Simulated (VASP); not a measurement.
# Li2S: Li into a neighbouring Li vacancy

Aim: the barrier for one hop in Li2S: Li into a neighbouring Li vacancy. The start is a cell from a database of measured crystal structures.

Calculated with VASP 6.6.1; PBEsol; plane waves and PAW (S, Li).

The database entry behind the starting cell measured cold, so it need not match the best structure at ambient conditions.

### 1. The host crystal

The structure is cubic, space group Fm-3m (No. 225). Conventional cell: a = 5.689 Å, b = 5.689 Å, c = 5.689 Å, α = 90.00°, β = 90.00°, γ = 90.00°. S has 8 Li at 2.46 Å nearest. Nearest to Li lie 4 S at 2.46 Å. Farther neighbours and most contacts between anions are not listed.

### 2. Relax the host

The later steps need the crystal at this functional's own lattice; a raised cutoff keeps the stress reliable while the cell changes.

File INCAR:

```
SYSTEM = Li2S
PREC = Accurate
ENCUT = 350
EDIFF = 1E-06
NELM = 120
ISMEAR = 0
SIGMA = 0.1
LREAL = .FALSE.
ALGO = Normal
GGA = PS
NBANDS = 10
LORBIT = 11
LWAVE = .FALSE.
LCHARG = .FALSE.
KPAR = 6
IBRION = 2
NSW = 40
ISIF = 3
EDIFFG = -0.02
POTIM = 0.4
```

File POSCAR:

```
Li2S
1.0
    0.0000000000      2.8445000000      2.8445000000
    2.8445000000      0.0000000000      2.8445000000
    2.8445000000      2.8445000000      0.0000000000
S Li
1 2
Direct
    0.0000000000      0.0000000000      0.0000000000
    0.7500000000      0.7500000000      0.7500000000
    0.2500000000      0.2500000000      0.2500000000
```

File KPOINTS:

```
Automatic mesh
0
Gamma
6 6 6
0 0 0
```

Potentials, in the order of the species: S and Li (PBE family, release 64).

Started as:

```sh
$ mpirun -np 6 vasp_std
```

Log:

```text
[banner, memory and clock lines left out]
running    6 mpi-ranks, on    1 nodes
 distrk:  each k-point on    1 cores,    6 groups
 distr:  one band on    1 cores,    1 groups

 POSCAR found type information on POSCAR S Li
 POSCAR found :  2 types and       3 ions
|                                                                             |
|           W    W    AA    RRRRR   N    N  II  N    N   GGGG   !!!           |
|           W    W   A  A   R    R  NN   N  II  NN   N  G    G  !!!           |
|           W    W  A    A  R    R  N N  N  II  N N  N  G       !!!           |
|           W WW W  AAAAAA  RRRRR   N  N N  II  N  N N  G  GGG   !            |
|           WW  WW  A    A  R   R   N   NN  II  N   NN  G    G                |
|           W    W  A    A  R    R  N    N  II  N    N   GGGG   !!!           |
|                                                                             |
|     For optimal performance we recommend to set                             |
|       NCORE = 2 up to number-of-cores-per-socket                            |
|     NCORE specifies how many cores store one orbital (NPAR=cpu/NCORE).      |
|     This setting can greatly improve the performance of VASP for DFT.       |
|     The default, NCORE=1 might be grossly inefficient on modern             |
|     multi-core architectures or massively parallel machines. Do your        |
|     Unfortunately you need to use the default for GW and RPA                |
|     calculations (for HF NCORE is supported but not extensively tested      |
|     yet).                                                                   |
|                                                                             |

|                                                                             |
|               ----> ADVICE to this user running VASP <----                  |
|                                                                             |
|     You enforced a specific xc type in the INCAR file but a different       |
|     [... a line on the potential file left out ...]
|     I HOPE YOU KNOW WHAT YOU ARE DOING!                                     |
|                                                                             |

 LDA part: xc-table for (Slater+PW92), standard interpolation
 POSCAR, INCAR and KPOINTS ok, starting setup
 FFT: planning ... GRIDC
 FFT: planning ... GRID_SOFT
 FFT: planning ... GRID
 WAVECAR not read
 entering main loop
       N       E                     dE             d eps       ncg     rms          rms(c)
DAV:   1     0.100837155434E+02    0.10084E+02   -0.26906E+03   320   0.467E+02
DAV:   2    -0.114757651312E+02   -0.21559E+02   -0.20132E+02   452   0.752E+01
DAV:   3    -0.126134772087E+02   -0.11377E+01   -0.11357E+01   374   0.188E+01
DAV:   4    -0.126219191842E+02   -0.84420E-02   -0.84412E-02   406   0.203E+00
DAV:   5    -0.126219934678E+02   -0.74284E-04   -0.74283E-04   390   0.176E-01    0.336E+00
DAV:   6    -0.123666685958E+02    0.25532E+00   -0.59314E-01   344   0.307E+00    0.243E+00
DAV:   7    -0.123435954379E+02    0.23073E-01   -0.12076E-01   364   0.154E+00    0.157E+00
DAV:   8    -0.123467691102E+02   -0.31737E-02   -0.11966E-02   346   0.722E-01    0.863E-01
DAV:   9    -0.123463695005E+02    0.39961E-03   -0.61702E-04   362   0.146E-01    0.482E-01
DAV:  10    -0.123463980911E+02   -0.28591E-04   -0.56304E-04   352   0.113E-01    0.629E-02
DAV:  11    -0.123464005712E+02   -0.24801E-05   -0.23363E-05   378   0.238E-02    0.786E-02
DAV:  12    -0.123463989396E+02    0.16315E-05   -0.69179E-06   344   0.124E-02    0.203E-03
DAV:  13    -0.123463990437E+02   -0.10403E-06   -0.85439E-08   184   0.195E-03
   1 F= -.12346399E+02 E0= -.12346399E+02  d E =-.123464E+02
 curvature:   0.00 expect dE= 0.000E+00 dE for cont linesearch  0.000E+00
 trial: gam= 0.00000 g(F)=  0.326E-50 g(S)=  0.627E-03 ort = 0.000E+00 (trialstep = 0.100E+01)
 search vector abs. value=  0.627E-03
 bond charge predicted
       N       E                     dE             d eps       ncg     rms          rms(c)
DAV:   1    -0.123477580960E+02   -0.13592E-02   -0.14463E-02   322   0.623E-01    0.203E-01
DAV:   2    -0.123469421134E+02    0.81598E-03   -0.22260E-03   336   0.207E-01    0.603E-02
DAV:   3    -0.123468840941E+02    0.58019E-04   -0.42057E-04   342   0.985E-02    0.542E-02
DAV:   4    -0.123468840907E+02    0.34412E-08   -0.27467E-06   338   0.118E-02
   2 F= -.12346884E+02 E0= -.12346884E+02  d E =-.485047E-03
 trial-energy change:   -0.000485  1 .order   -0.000476   -0.000627   -0.000325
 step:   1.8082(harm=  2.0770)  dis= 0.00000  next Energy=   -12.347020 (dE=-0.621E-03)
 bond charge predicted
       N       E                     dE             d eps       ncg     rms          rms(c)
DAV:   1    -0.123476305932E+02   -0.74650E-03   -0.94701E-03   320   0.503E-01    0.167E-01
DAV:   2    -0.123471036222E+02    0.52697E-03   -0.14358E-03   330   0.166E-01    0.509E-02
DAV:   3    -0.123470664540E+02    0.37168E-04   -0.27394E-04   340   0.795E-02    0.417E-02
DAV:   4    -0.123470665868E+02   -0.13275E-06   -0.18735E-06   324   0.965E-03
   3 F= -.12347067E+02 E0= -.12347067E+02  d E =-.667543E-03
 curvature:  -0.97 expect dE=-0.137E-04 dE for cont linesearch -0.137E-04
 trial: gam=-0.12751 g(F)=  0.103E-49 g(S)=  0.141E-04 ort = 0.940E-04 (trialstep = 0.116E+01)
 search vector abs. value=  0.317E-06
 reached required accuracy - stopping structural energy minimisation
```

It took 3 s on 6 MPI ranks of Intel Xeon 6975P-C (Granite Rapids), shared host; peak memory 0.81 GiB; 13 s of CPU time.

The logs omit lines about the potential files and the build; timing stands in the text.

OUTCAR, selected parts (step 2):

```text
ion  position               nearest neighbor table
   1  0.000  0.000  0.000-   2 2.46   2 2.46   2 2.46   2 2.46   3 2.46   3 2.46   3 2.46   3 2.46

  LATTYP: Found a face centered cubic cell.
 ALAT       =     5.6890000000

 Subroutine GETGRP returns: Found 48 space group operations
 (whereof 48 operations were pure point group operations)

The static configuration has the point symmetry O_h .

 Found     16 irreducible k-points:

   k-points           NKPTS =     16   k-points in BZ     NKDIM =     16   number of bands    NBANDS=     10

   dimension x,y,z NGX =    28 NGY =   28 NGZ =   28
   dimension x,y,z NGXF=    56 NGYF=   56 NGZF=   56

   ENCUT  =  350.0 eV  25.72 Ry    5.07 a.u.   6.14  6.14  6.14*2*pi/ulx,y,z

   NELECT =       8.0000    total number of electrons

 k-points in reciprocal lattice and weights: Automatic mesh
   0.00000000  0.00000000  0.00000000       0.005
   0.16666667  0.00000000  0.00000000       0.037
   0.33333333  0.00000000  0.00000000       0.037
   0.50000000  0.00000000  0.00000000       0.019
   0.16666667  0.16666667  0.00000000       0.028
   0.33333333  0.16666667  0.00000000       0.111
   0.50000000  0.16666667  0.00000000       0.111
  -0.33333333  0.16666667  0.00000000       0.111
  -0.16666667  0.16666667  0.00000000       0.056
[...]
-0.33333333  0.33333333  0.16666667       0.111
  -0.33333333  0.50000000  0.16666667       0.056

 average (electrostatic) potential at core
       1 -88.0179       2 -26.7888       3 -26.7888

 E-fermi :   1.7591

 k-point     1 :       0.0000    0.0000    0.0000
  band No.  band energies     occupation
      1      -9.7762      2.00000
      2       1.2876      2.00000
      3       1.2876      2.00000
      4       1.2876      2.00000
      5       5.4661      0.00000
      6       7.4577      0.00000
      7       7.4577      0.00000
      8       7.4577      0.00000
      9      12.4553      0.00000
    ...

 k-point     2 :       0.1667    0.0000    0.0000
  band No.  band energies     occupation
      1      -9.6724      2.00000
      2       0.2995      2.00000
      3       1.1365      2.00000
      4       1.1365      2.00000
      5       6.1428      0.00000
      6       7.8366      0.00000
      7       7.8366      0.00000
      8       8.0797      0.00000
      9      11.1846      0.00000
    ...

 k-point     3 :       0.3333    0.0000    0.0000
  band No.  band energies     occupation
      1      -9.4433      2.00000
      2      -1.1004      2.00000
      3       0.8788      2.00000
      4       0.8788      2.00000
      5       6.9780      0.00000
      6       7.9728      0.00000
      7       7.9728      0.00000
      8       9.1759      0.00000
      9      11.6868      0.00000
    ...

  Total       -0.0191153     -0.0191153     -0.0191153      0.0000000      0.0000000     -0.0000000
  in kB       -0.6712915     -0.6712915     -0.6712915      0.0000000      0.0000000     -0.0000000
  external PRESSURE =      -0.6712915 kB  Pullay stress =       0.0000000 kB

  energy-cutoff  :      350.00
  volume of cell :       45.62
      direct lattice vectors                 reciprocal lattice vectors
     0.000000000  2.836068458  2.836068458    -0.176300399  0.176300399  0.176300399
     2.836068458  0.000000000  2.836068458     0.176300399 -0.176300399  0.176300399
     2.836068458  2.836068458  0.000000000     0.176300399  0.176300399 -0.176300399

 POSITION                                       TOTAL-FORCE (eV/Angst)
 -----------------------------------------------------------------------------------
      0.00000      0.00000      0.00000         0.000000     -0.000000     -0.000000
      4.25410      4.25410      4.25410        -0.000000     -0.000000     -0.000000
      1.41803      1.41803      1.41803         0.000000      0.000000      0.000000
 -----------------------------------------------------------------------------------
    total drift:                               -0.000000     -0.000000      0.000000

  FREE ENERGIE OF THE ION-ELECTRON SYSTEM (eV)
  ---------------------------------------------------
  free  energy   TOTEN  =       -12.3470665868 eV

  energy  without entropy=      -12.3470665868  energy(sigma->0) =      -12.34706659

 reached required accuracy - stopping structural energy minimisation

 total charge
# of ion       s       p       d       tot
------------------------------------------
    1        1.298   2.474   0.000   3.772
    2        0.097   0.180   0.000   0.277
    3        0.097   0.180   0.000   0.277
--------------------------------------------------
tot          1.492   2.834   0.000   4.326

[... 3 further parts left out ...]
```

CONTCAR:

```
Li2S
   1.00000000000000
     0.0000000000000000    2.8360684582002889    2.8360684582002889
     2.8360684582002889    0.0000000000000000    2.8360684582002889
     2.8360684582002889    2.8360684582002889    0.0000000000000000
  S               Li
     1     2
Direct
     0.0000000000000000    0.0000000000000000    0.0000000000000000
     0.7500000000000000    0.7500000000000000    0.7500000000000000
     0.2500000000000000    0.2500000000000000    0.2500000000000000
```

The gap is read on the k-mesh alone, so it is an upper bound where the band edges lie off the mesh, and a coarse mesh can show a gap where there is none. The PAW data sets were made with PBE, which is usual practice but a small mismatch for other functionals. The run keeps the 48 symmetry operations of its start, so it cannot find a distortion of lower symmetry.

Relaxation path:

```csv
step,energy less that of the first step (eV),largest force (eV/Å),pressure (GPa),volume (Å³)
1,0.0000,0.0000,-0.44,46.03
2,-0.0005,0.0000,-0.23,45.80
3,-0.0007,0.0000,-0.07,45.62
```

| conventional cell, symmetrised | before | after | change |
| --- | --- | --- | --- |
| a (Å) | 5.689 | 5.672 | -0.3 % |
| b (Å) | 5.689 | 5.672 | -0.3 % |
| c (Å) | 5.689 | 5.672 | -0.3 % |
| volume (Å³/atom) | 15.34 | 15.21 | -0.9 % |

Final coordinates:

```cif
data_structure
_symmetry_space_group_name_H-M 'P 1'
_symmetry_Int_Tables_number 1
_cell_length_a 4.0108
_cell_length_b 4.0108
_cell_length_c 4.0108
_cell_angle_alpha 60.000
_cell_angle_beta 60.000
_cell_angle_gamma 60.000
_cell_volume 45.62
loop_
_atom_site_label
_atom_site_type_symbol
_atom_site_fract_x
_atom_site_fract_y
_atom_site_fract_z
_atom_site_occupancy
S1 S 0.00000 0.00000 0.00000 1
Li2 Li 0.75000 0.75000 0.75000 1
Li3 Li 0.25000 0.25000 0.25000 1
```

Numbers from this step:

```
electronic cycles                               : 21
electrons                                       : 8
free energy (TOTEN)                             : -12.35 eV
Fermi energy                                    : 1.759 eV
labelled metallic, from the levels on this mesh : no
gap on the k-mesh                               : 3.218 eV
least direct gap on the k-mesh                  : 4.178 eV
```

The run ended after 3 ionic steps, 0.001 eV below its first step, once forces and stress met EDIFFG = -0.02.

[end of part 1 of 5]

[Lines on the potential files, build, host, timing and source positions are cut from VASP's logs without a mark.]

[Logs are printed without paths, hosts, clocks, repeated set-up lines and the standing remarks that a program may print on its own settings, such as how far it seeks lower states.]

[Hosts, paths, dates, database ids (printed as entryN), source tags and the programs' standing remarks are cut or masked in the printed files.]

[Runs that stopped without an error message from VASP are left out.]
